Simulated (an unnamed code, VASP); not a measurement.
# ZrO2 in two plane-wave programs

Wanted: the spread between two codes on one cell, functional and k mesh. Of the first pair: The cell is taken from a series of runs on this material, whose earlier steps may have relaxed, scaled, displaced or heated it; both programs get it as it stands.

Calculated with the unnamed code; plane waves, with VASP 6.6.1 beside it; PBEsol.

## (1) Set-up

The structure is tetragonal, space group P4_2/nmc (No. 137). Conventional cell: a = 3.584 Å, b = 3.584 Å, c = 5.179 Å, α = 90.00°, β = 90.00°, γ = 90.00°. Nearest to Zr lie 8 O at 2.07 to 2.37 Å. O has 4 Zr at 2.07 to 2.37 Å nearest. Farther neighbours and most contacts between anions are not listed.

## (2) the unnamed code: relaxation of cell and atoms, PBEsol

The unnamed code runs on its PAW soft_1 files.

The relaxed volume is the usual yardstick between codes: in a stiff, nearly cubic crystal its relative difference is about their pressure difference at one cell divided by the bulk modulus.

input.yaml

```yaml
crystal:
  lattice:
    - [3.5844389413, 0.0, 0.0]
    - [0.0, 3.5844389413, 0.0]
    - [0.0, 0.0, 5.1785312809]
  atoms:
    - { symbol: Zr, position: [0.0, 0.0, 0.0] }
    - { symbol: Zr, position: [0.5, 0.5, 0.5] }
    - { symbol: O, position: [0.0, 0.5, 0.2012016243] }
    - { symbol: O, position: [0.0, 0.5, 0.7012016243] }
    - { symbol: O, position: [0.5, 0.0, 0.2987983757] }
    - { symbol: O, position: [0.5, 0.0, 0.7987983757] }
kpoints:
  mp_grid: { grid: [8, 8, 6] }
scf:
  occupations: { method: fermi_dirac, width: 0.02 }
hamiltonian:
  xc: pbesol
  pseudopotentials: { kind: paw, paw: { folder: soft_1 }, xc_functional: pbe }
basis:
  ecutwfc: 600
output:
  forces: true
  stress: true
  write_density: true
  write_potential: true
  elf: true
  volumetric_format: npy
relax:
  f_tol: 0.005
  max_steps: 70
  cell: { stress_tol: 0.02, p_target: 0 }
```

Command:

```bash
$ dft run input.yaml --threads 4 --pin off --max-ram 10240MiB --backend cpu --events-out ev --progress --plain --runs-dir out
```

Numbers of over 12 decimals in the logs are rounded to 6 here.

Output:

```text
Engine: dft, aarch64-unknown-linux-gnu
Pseudopotentials: kind: paw
Pseudopotential: Zr, paw, valence charge 12, recommended cutoff 420 eV (normal), soft_1/Zr.paw
Pseudopotential: O, paw, valence charge 6, recommended cutoff 420 eV (normal), soft_1/O.paw
Functional definition: PBEsol
  exchange = pbesol_x
  correlation = pbesol_c
Crystal: 6 atoms, lattice volume = 66.535 Å³
Basis set: ecut = 600 eV, 2213 PW (Γ), exchange–correlation on 60×60×90 points (8 copies of the dense FFT grid, shifted against one another)
Bands: 30, of which v1, the nominal top of the filled ones, is band 24 counted from 1 (23 counted from 0)
Symmetry: 16 space group operations
Space group: P42/nmc (ITA 137), of the structure as read, at distance tolerance 4.1e-5 Å
k-points: 60 of 384
Non-local potential: Zr, projectors of the file, l = 0: 3, l = 1: 2, l = 2: 2, l = 3: 1
Non-local potential: O, projectors of the file, l = 0: 2, l = 1: 2, l = 2: 1
PAW form: soft (Blöchl's): semilocal exchange-correlation on the pseudo side does not see the compensation charge
PAW frozen core: Zr, regenerated for the run's functional, and the local potential with it (the file was generated under x = pbe(κ = 0.804, μ = 0.219515), c = pbe(β = 0.066725))
PAW frozen core: O, regenerated for the run's functional, and the local potential with it (the file was generated under x = pbe(κ = 0.804, μ = 0.219515), c = pbe(β = 0.066725))
PAW one-centre angular grid: Zr, 590 points (default); XC on 64 Gauss nodes
PAW one-centre angular grid: O, 110 points (default); XC on 64 Gauss nodes
Initial density: superposition of atomic densities (chi_scale 0.1, normalization cell, long waves kept (reshape's long-wave potential 0.00 eV rms))
Initial wavefunctions: pseudopotential atomic-orbital guess
Functional: x = pbesol(κ = 0.804, μ = 0.123457), c = pbesol(β = 0.046)
SCF iter   1: F=—  HF=-10511.609654 eV  |F-HF|=—  |Δ(HF+E_count)|=         —  Δρ=5.38e-2  dr2=1.61e0  ethr=3.10e-3  ⟨swp⟩=6.0  Hψ=7472  notcnv=0
preconditioner: auto → Resta (q_TF=auto, 2.584 Å⁻¹)  ε∞=4.2  [insulator: Δε(μ)=4.058 eV  Ē_g=16.870 eV  σ=0.020 eV  W_gap=1.00  n_scr=20 (ndim 8)  ℏωp=30.2 eV  f_vac=0.000  D(μ)=0.00/eV (n_scr^D=0)  ε∞_Penn≈4.2]
SCF iter   2: F=—  HF=-10511.504604 eV  |F-HF|=—  |Δ(HF+E_count)|=   1.05e-1  Δρ=3.18e-2  dr2=4.86e-1  ethr=3.10e-3  ⟨swp⟩=2.0  Hψ=2475  notcnv=0  defer=58
SCF iter   3: F=—  HF=-10511.491308 eV  |F-HF|=—  |Δ(HF+E_count)|=   1.33e-2  Δρ=1.48e-2  dr2=1.56e-1  ethr=1.01e-3  ⟨swp⟩=2.1  Hψ=2693  notcnv=0  defer=120
SCF iter   4: F=—  HF=-10511.462349 eV  |F-HF|=—  |Δ(HF+E_count)|=   2.90e-2  Δρ=3.05e-3  dr2=5.59e-3  ethr=3.25e-4  ⟨swp⟩=2.0  Hψ=2879  notcnv=0  defer=120
SCF iter   5: F=—  HF=-10511.465497 eV  |F-HF|=—  |Δ(HF+E_count)|=   3.15e-3  Δρ=6.34e-4  dr2=2.39e-4  ethr=1.16e-5  ⟨swp⟩=2.1  Hψ=2630  notcnv=0  defer=120
SCF iter   6: F=—  HF=-10511.465658 eV  |F-HF|=—  |Δ(HF+E_count)|=   1.61e-4  Δρ=1.51e-4  dr2=1.24e-5  ethr=4.97e-7  ⟨swp⟩=2.0  Hψ=2627  notcnv=0  defer=120
SCF iter   7: F=—  HF=-10511.465703 eV  |F-HF|=—  |Δ(HF+E_count)|=   4.53e-5  Δρ=1.57e-5  dr2=1.03e-7  ethr=2.57e-8  ⟨swp⟩=2.1  Hψ=2711  notcnv=0  defer=120
SCF iter   8: F=-10511.465704 eV  HF=-10511.465704 eV  |F-HF|=3.51e-10  |Δ(HF+E_count)|=   2.22e-7  Δρ=2.18e-6  dr2=1.86e-9  ethr=2.08e-10  ⟨swp⟩=8.6  Hψ=11051  notcnv=0
SCF 1 converged in 8 iterations: F = -10511.465704 eV  dr2 = 1.86e-9
  greatest PAW one-centre occupation: 0.996 electrons in one spin orbital (limit 2), on the Zr atom at site 1 (counted from 0), in its partial waves of l = 0
relax step   1: F+E_penalty+E_count = -10511.46570365 eV  Δ(F+E_penalty+E_count) = +0.000e0 eV  max|allowed force component| = 8.571e-5 eV/Å  Δτ_max = 0.0000 Å  P = -0.002 GPa  Ω = 66.535 Å³  (8 SCF iters, dr2 threshold 1.00e-7 eV, accepted)
Initial density: handed on by an earlier stage of this run
Initial wavefunctions: pseudopotential atomic-orbital guess (no wavefunctions were taken with the density)
iter 1 solved again at ethr=1.27e-8 eV; its pass at ethr=3.10e-3 eV (dr2=6.07e-6 eV) is discarded
SCF iter   1: F=—  HF=-10511.465666 eV  |F-HF|=—  |Δ(HF+E_count)|=         —  Δρ=2.36e-6  dr2=1.96e-9  ethr=1.27e-8  ⟨swp⟩=3.4  Hψ=13105  notcnv=0
preconditioner: auto → Resta (q_TF=auto, 2.584 Å⁻¹)  ε∞=4.2  [insulator: Δε(μ)=4.016 eV  Ē_g=16.751 eV  σ=0.020 eV  W_gap=1.00  n_scr=20 (ndim 8)  ℏωp=30.2 eV  f_vac=0.015  D(μ)=0.00/eV (n_scr^D=0)  ε∞_Penn≈4.2]
SCF iter   2: F=—  HF=-10511.465704 eV  |F-HF|=—  |Δ(HF+E_count)|=   3.80e-5  Δρ=9.47e-7  dr2=3.01e-10  ethr=4.07e-12  ⟨swp⟩=2.9  Hψ=3562  notcnv=0
SCF iter   3: F=—  HF=-10511.465704 eV  |F-HF|=—  |Δ(HF+E_count)|=  3.64e-10  Δρ=5.34e-7  dr2=9.90e-11  ethr=1.00e-12  ⟨swp⟩=2.5  Hψ=2295  notcnv=0
SCF iter   4: F=-10511.465704 eV  HF=-10511.465704 eV  |F-HF|=0.00e0  |Δ(HF+E_count)|=  2.29e-10  Δρ=1.03e-7  dr2=2.66e-12  ethr=1.00e-12  ⟨swp⟩=4.9  Hψ=8671  notcnv=0
SCF 2 converged in 4 iterations: F = -10511.465704 eV  dr2 = 2.66e-12
relax step   2: F+E_penalty+E_count = -10511.46570365 eV  Δ(F+E_penalty+E_count) = -7.858e-10 eV  max|allowed force component| = 8.575e-5 eV/Å  Δτ_max = 0.0000 Å  P = -0.002 GPa  Ω = 66.535 Å³  stress off target by 4.55e-3 GPa  SCF on the basis re-selected at this cell (its energy is not comparable with the rows above)  (4 SCF iters)
basis re-selected at this cell: Δ(F+E_penalty+E_count) = -7.858e-10 eV, ΔP = -0.000 GPa vs the last step (what re-selecting the basis moved, of the pressure what is left beyond the Pulay correction that the steps carried, after the strain that the cell walked since its last selection, with what the two solves' SCF thresholds leave and, on support functions, any second-order correction that the steps lacked; it is no  [...]
SCF converged after 4 iterations
Free energy (F): -10511.465704 eV
Harris-Foulkes:  -10511.465704 eV  (|F-HF|=0.00e0)
Internal energy: -10511.465704 eV  (E = F + TS)
E sigma→0 (E₀):  -10511.465704 eV
Fermi energy:    13.236468 eV
--- Per-component energies (eV) ---
  E_band       = -139.085855
  E_kinetic    = 1309.741617
  E_local      = -2260.336692  (includes V_loc(G=0)·N_el)
  E_nonlocal   = 357.929263
  E_hartree    = 774.504088
  E_xc         = -594.123686
  E_vxc        = -732.968346  (∫ρ·V_xc dr)
  E_paw        = -6446.258712  (= ΣΔE_a)
  E_vpaw       = -362.460602  (= ΣTr[D̂ρ^β])
  E_aug_tail   = 0.000756  (compensation charges beyond the density's cutoff)
  E_ewald      = -3653.394931
  E_core_change = 0.472594  (= ΣΔE_core)
  E_smearing   = -0.000000  (= −TS)
  E_closure    = 0.000000  (closes the sum)
  Σ components = -10511.465704   (vs F -10511.465704, Δ=0.00e0)
--- Forces (eV/Å), atoms counted from 1 ---
  atom   1  Zr    -0.00000000     0.00000000     0.00000000
  atom   2  Zr     0.00000000     0.00000000    -0.00000000
  atom   3  O      0.00000000     0.00000000    -0.00008575
  atom   4  O     -0.00000000     0.00000000    -0.00008575
  atom   5  O     -0.00000000     0.00000000     0.00008575
  atom   6  O      0.00000000     0.00000000     0.00008575
  max |Σ_I F_I| component: 1.08e-19 eV/Å
--- Stress (GPa, compression-positive) ---
       -0.000547       0.000000      -0.000000
        0.000000      -0.000547       0.000000
       -0.000000       0.000000      -0.004550
  P = ⅓ Tr σ = -0.0019 GPa (-0.019 kbar)
--- Band table (eV; the first three rows and the last of 60) ---
  k-point 0: bands = [... 20 lower, 10.5778, 11.0800, 11.0923, 11.0923, 15.2159, 15.7205, 16.4109, 16.4937, ... 2 higher]
  k-point 1: bands = [... 20 lower, 10.1875, 10.6600, 11.1145, 11.1145, 15.2880, 15.8357, 16.3905, 16.4366, ... 2 higher]
  k-point 2: bands = [... 20 lower, 10.5609, 10.5609, 11.1591, 11.1591, 15.4930, 16.1191, 16.1249, 16.4854, ... 2 higher]
  k-point 59: bands = [... 20 lower, 9.7906, 9.7906, 11.1668, 11.1668, 16.4057, 16.4057, 16.8275, 16.8275, ... 2 higher]
--- Relaxed structure (1 steps of the walk, 1 accepted, 1 SCFs on fresh bases) ---
  F+E_penalty+E_count = -10511.46570365 eV   max|allowed force component| = 8.575e-5 eV/Å   (the final SCF, on the basis selected at the relaxed cell)
  cell:  # Å, volume = 66.5348 Å³
    - [3.5844389413, 0.0, 0.0]
    - [0.0, 3.5844389413, 0.0]
    - [0.0, 0.0, 5.1785312809]
  atoms:
    - { symbol: Zr, position: [0.0, 0.0, 0.0] }
    - { symbol: Zr, position: [0.500000, 0.500000, 0.500000] }
    - { symbol: O, position: [0.0, 0.500000, 0.201202] }
    - { symbol: O, position: [0.0, 0.500000, 0.701202] }
    - { symbol: O, position: [0.500000, 0.0, 0.298798] }
    - { symbol: O, position: [0.500000, 0.0, 0.7987983757] }
```

Together with a second run for the bands (not shown), it took 12 s on 4 threads of Arm Neoverse V1, shared host.

## (3) VASP: relaxation of cell and atoms, PBEsol

The same cell, functional, mesh and smearing now go to VASP, with its own data sets.

Lines of VASP's logs that name or quote its potential files are left out.

INCAR

```
SYSTEM = ZrO2
PREC = Accurate
ENCUT = 600
EDIFF = 1E-07
NELM = 120
ISMEAR = -1
SIGMA = 0.02
LREAL = .FALSE.
ALGO = Normal
GGA = PS
NBANDS = 30
LASPH = .TRUE.
LORBIT = 11
LWAVE = .FALSE.
LCHARG = .FALSE.
ISIF = 3
IBRION = 2
NSW = 80
EDIFFG = -0.005
GGA_COMPAT = .FALSE.
NELMIN = 4
EFERMI = MIDGAP
KPAR = 2
```

POSCAR

```
ZrO2
1.0
    3.5844389413      0.0000000000      0.0000000000
    0.0000000000      3.5844389413      0.0000000000
    0.0000000000      0.0000000000      5.1785312809
Zr O
2 4
Direct
    0.0000000000      0.0000000000      0.0000000000
    0.5000000000      0.5000000000      0.5000000000
    0.0000000000      0.5000000000      0.2012016243
    0.0000000000      0.5000000000      0.7012016243
    0.5000000000      0.0000000000      0.2987983757
    0.5000000000      0.0000000000      0.7987983757
```

KPOINTS

```
Automatic mesh
0
Gamma
8 8 6
0 0 0
```

The projector-augmented-wave data sets are Zr_sv and O (PBE family, release 64).

Command:

```bash
$ mpirun -np 2 vasp_std
```

Output:

```text
[banner, memory and clock lines left out]
running    2 mpi-ranks, on    1 nodes
 distrk:  each k-point on    1 cores,    2 groups
 distr:  one band on    1 cores,    1 groups

 POSCAR found type information on POSCAR ZrO
 POSCAR found :  2 types and       6 ions
|                                                                             |
|               ----> ADVICE to this user running VASP <----                  |
|                                                                             |
|     You enforced a specific xc type in the INCAR file but a different       |
|     [... a line on the potential file left out ...]
|     I HOPE YOU KNOW WHAT YOU ARE DOING!                                     |
|                                                                             |

 LDA part: xc-table for (Slater+PW92), standard interpolation
 POSCAR, INCAR and KPOINTS ok, starting setup
 FFT: planning ... GRIDC
 FFT: planning ... GRID_SOFT
 FFT: planning ... GRID
 WAVECAR not read
 entering main loop
       N       E                     dE             d eps       ncg     rms          rms(c)
DAV:   1     0.482680209181E+03    0.48268E+03   -0.30046E+04  3600   0.184E+03
DAV:   2    -0.383220707973E+02   -0.52100E+03   -0.50280E+03  4706   0.462E+02
DAV:   3    -0.695936125935E+02   -0.31272E+02   -0.31122E+02  5266   0.109E+02
DAV:   4    -0.711784633701E+02   -0.15849E+01   -0.15830E+01  5418   0.196E+01
DAV:   5    -0.712124198453E+02   -0.33956E-01   -0.33955E-01  4640   0.257E+00    0.376E+01
DAV:   6    -0.600417431818E+02    0.11171E+02   -0.58111E+01  4286   0.482E+01    0.163E+01
DAV:   7    -0.600383064829E+02    0.34367E-02   -0.40963E+00  5180   0.118E+01    0.903E+00
DAV:   8    -0.599874769311E+02    0.50830E-01   -0.38913E-01  4382   0.458E+00    0.838E-01
DAV:   9    -0.599825661525E+02    0.49108E-02   -0.82695E-02  4550   0.152E+00    0.520E-01
DAV:  10    -0.599827039332E+02   -0.13778E-03   -0.20100E-02  4198   0.107E+00    0.284E-01
DAV:  11    -0.599825478028E+02    0.15613E-03   -0.36862E-03  4258   0.438E-01    0.154E-01
DAV:  12    -0.599824620837E+02    0.85719E-04   -0.40621E-04  4204   0.140E-01    0.184E-02
DAV:  13    -0.599824652458E+02   -0.31620E-05   -0.38810E-05  5044   0.396E-02    0.123E-02
DAV:  14    -0.599824654240E+02   -0.17820E-06   -0.82142E-07  4156   0.539E-03    0.380E-03
DAV:  15    -0.599824653648E+02    0.59213E-07   -0.13562E-07  2944   0.269E-03
   1 F= -.59982465E+02 E0= -.59982465E+02  d E =-.599825E+02
[... from here on, the cycles between the ionic steps are left out ...]
   2 F= -.59982414E+02 E0= -.59982414E+02  d E =0.511163E-04
   3 F= -.59982606E+02 E0= -.59982606E+02  d E =-.141083E-03
   4 F= -.59982694E+02 E0= -.59982694E+02  d E =-.873998E-04
   5 F= -.59982861E+02 E0= -.59982861E+02  d E =-.254448E-03
   6 F= -.59982771E+02 E0= -.59982771E+02  d E =-.164679E-03
   7 F= -.59982893E+02 E0= -.59982893E+02  d E =-.286886E-03
   8 F= -.59982893E+02 E0= -.59982893E+02  d E =0.436921E-06
 trial-energy change:    0.000000  1 .order    0.000000   -0.000068    0.000068
 step:   0.8920(harm=  0.8920)  dis= 0.00057  next Energy=   -59.982910 (dE=-0.168E-04)
 bond charge predicted
       N       E                     dE             d eps       ncg     rms          rms(c)
DAV:   1    -0.599829180185E+02   -0.25112E-04   -0.92706E-03  3612   0.664E-01    0.414E-02
DAV:   2    -0.599829165623E+02    0.14562E-05   -0.14795E-04  4300   0.755E-02    0.229E-02
DAV:   3    -0.599829099707E+02    0.65916E-05   -0.12143E-05  4692   0.263E-02    0.346E-03
DAV:   4    -0.599829099866E+02   -0.15862E-07   -0.75277E-07  4246   0.592E-03
   9 F= -.59982910E+02 E0= -.59982910E+02  d E =-.166527E-04
 curvature:  -0.66 expect dE=-0.304E-06 dE for cont linesearch -0.189E-08
 trial: gam= 0.02420 g(F)=  0.897E-08 g(S)=  0.450E-06 ort =-0.400E-06 (trialstep = 0.161E+01)
 search vector abs. value=  0.473E-06
 reached required accuracy - stopping structural energy minimisation
```

From OUTCAR (step 3):

```text
ion  position               nearest neighbor table
   1  0.000  0.000  0.000-   3 2.07   6 2.07   3 2.07   6 2.07   5 2.37   4 2.37   5 2.37   4 2.37
                             2 3.62   2 3.62   2 3.62   2 3.62   2 3.62   2 3.62   2 3.62   2 3.62
   2  0.500  0.500  0.500-   4 2.07   5 2.07   5 2.07   4 2.07   3 2.37   6 2.37   3 2.37   6 2.37
                             1 3.62   1 3.62   1 3.62   1 3.62   1 3.62   1 3.62   1 3.62   1 3.62
   3  0.000  0.500  0.201-   1 2.07   1 2.07   2 2.37   2 2.37
   4  0.000  0.500  0.701-   2 2.07   2 2.07   1 2.37   1 2.37
   5  0.500  0.000  0.299-   2 2.07   2 2.07   1 2.37   1 2.37
   6  0.500  0.000  0.799-   1 2.07   1 2.07   2 2.37   2 2.37

  LATTYP: Found a simple tetragonal cell.
 ALAT       =     3.5844389413
 C/A-ratio  =     1.4447257620

 Subroutine GETGRP returns: Found 16 space group operations
 (whereof  8 operations were pure point group operations)

The static configuration has the point symmetry D_2d.
 The point group associated with its full space group is D_4h.

 Found     60 irreducible k-points:

   k-points           NKPTS =     60   k-points in BZ     NKDIM =     60   number of bands    NBANDS=     30

   dimension x,y,z NGX =    30 NGY =   30 NGZ =   42
   dimension x,y,z NGXF=    60 NGYF=   60 NGZF=   84

   ENCUT  =  600.0 eV  44.10 Ry    6.64 a.u.   7.16  7.16 10.34*2*pi/ulx,y,z

   NELECT =      48.0000    total number of electrons

 k-points in reciprocal lattice and weights: Automatic mesh
   0.00000000  0.00000000  0.00000000       0.003
   0.12500000  0.00000000  0.00000000       0.010
   0.25000000  0.00000000  0.00000000       0.010
   0.37500000  0.00000000  0.00000000       0.010
   0.50000000  0.00000000  0.00000000       0.005
   0.12500000  0.12500000  0.00000000       0.010
   0.25000000  0.12500000  0.00000000       0.021
   0.37500000  0.12500000  0.00000000       0.021
   0.50000000  0.12500000  0.00000000       0.010
[...]
0.50000000  0.37500000  0.50000000       0.010
   0.50000000  0.50000000  0.50000000       0.003

 average (electrostatic) potential at core
       1 -75.5906       2 -75.5906       3 -66.8120       4 -66.8120       5 -66.8120
       6 -66.8120

 E-fermi :   8.3719

 k-point     1 :       0.0000    0.0000    0.0000
  band No.  band energies     occupation
    ...
     20       5.1035      2.00000
     21       5.7991      2.00000
     22       6.2623      2.00000
     23       6.2700      2.00000
     24       6.2700      2.00000
     25      10.3661      0.00000
     26      10.8700      0.00000
     27      11.5128      0.00000
     28      11.6640      0.00000
     29      13.0327      0.00000
    ...

 k-point     2 :       0.1250    0.0000    0.0000
  band No.  band energies     occupation
    ...
     20       5.0509      2.00000
     21       5.7456      2.00000
     22       5.9611      2.00000
     23       6.2082      2.00000
     24       6.2998      2.00000
     25      10.6473      0.00000
     26      10.9833      0.00000
     27      11.4341      0.00000
     28      11.6795      0.00000
     29      13.1146      0.00000
    ...

 k-point     3 :       0.2500    0.0000    0.0000
  band No.  band energies     occupation
    ...
     20       4.7564      2.00000
     21       5.3108      2.00000
     22       5.6628      2.00000
     23       6.1584      2.00000
     24       6.3557      2.00000
     25      11.0601      0.00000
     26      11.1882      0.00000
     27      11.1975      0.00000
     28      11.7243      0.00000
     29      13.4268      0.00000
    ...

  Total       -0.0047018     -0.0047018     -0.0034311      0.0000000      0.0000000     -0.0000000
  in kB       -0.1132468     -0.1132468     -0.0826418      0.0000000      0.0000000     -0.0000000
  external PRESSURE =      -0.1030451 kB  Pullay stress =       0.0000000 kB

  energy-cutoff  :      600.00
  volume of cell :       66.52
      direct lattice vectors                 reciprocal lattice vectors
     3.585881068  0.000000000  0.000000000     0.278871491  0.000000000  0.000000000
     0.000000000  3.585881068  0.000000000     0.000000000  0.278871491  0.000000000
    -0.000000000  0.000000000  5.173175130    -0.000000000  0.000000000  0.193304880

 POSITION                                       TOTAL-FORCE (eV/Angst)
 -----------------------------------------------------------------------------------
     -0.00000      0.00000      0.00000        -0.000000     -0.000000     -0.000000
      1.79294      1.79294      2.58659        -0.000000     -0.000000     -0.000000
      3.58588      1.79294      1.04834         0.000000      0.000000     -0.000216
      3.58588      1.79294      3.63493         0.000000     -0.000000     -0.000216
      1.79294      0.00000      1.53824        -0.000000     -0.000000      0.000216
      1.79294      0.00000      4.12483        -0.000000      0.000000      0.000216
 -----------------------------------------------------------------------------------
    total drift:                                0.000000      0.000000      0.000000

  FREE ENERGIE OF THE ION-ELECTRON SYSTEM (eV)
  ---------------------------------------------------
  free  energy   TOTEN  =       -59.9829099866 eV

  energy  without entropy=      -59.9829099866  energy(sigma->0) =      -59.98290999

 reached required accuracy - stopping structural energy minimisation

 total charge
# of ion       s       p       d       tot
------------------------------------------
    1        2.182   6.052   1.399   9.633
    2        2.182   6.052   1.399   9.633
    3        1.557   3.522   0.000   5.079
    4        1.557   3.522   0.000   5.079
    5        1.557   3.522   0.000   5.079
    6        1.557   3.522   0.000   5.079
--------------------------------------------------
tot         10.592  26.192   2.799  39.583

[... 3 further parts left out ...]
```

## (4) Comparison

Known differences besides the potentials themselves: the unnamed code makes its cores anew for this functional, VASP keeps those of its PBE data sets; the unnamed code adds a Pulay correction to the stress that steers its cell, VASP none. Total energies have different zeros and are not compared.

Both answers:

| quantity | unnamed code | VASP | difference |
| --- | --- | --- | --- |
| volume (Å³) | 66.53 | 66.52 | +0.02 % |
| edge a after relaxation, in the typed setting (Å) | 3.584 | 3.586 | -0.04 % |
| edge c after relaxation, in the typed setting (Å) | 5.178 | 5.173 | +0.10 % |

(Continued in part 2 of 2.)

[Lines on the potential files, build, host, timing and source positions are cut from VASP's logs without a mark.]

[Logs are printed without paths, hosts, clocks, repeated set-up lines and the standing remarks that a program may print on its own settings, such as how far it seeks lower states.]

[Hosts, paths, dates, database ids (printed as entryN), source tags and the programs' standing remarks are cut or masked in the printed files.]

[VASP runs that did not converge can be left out without a line of their own.]
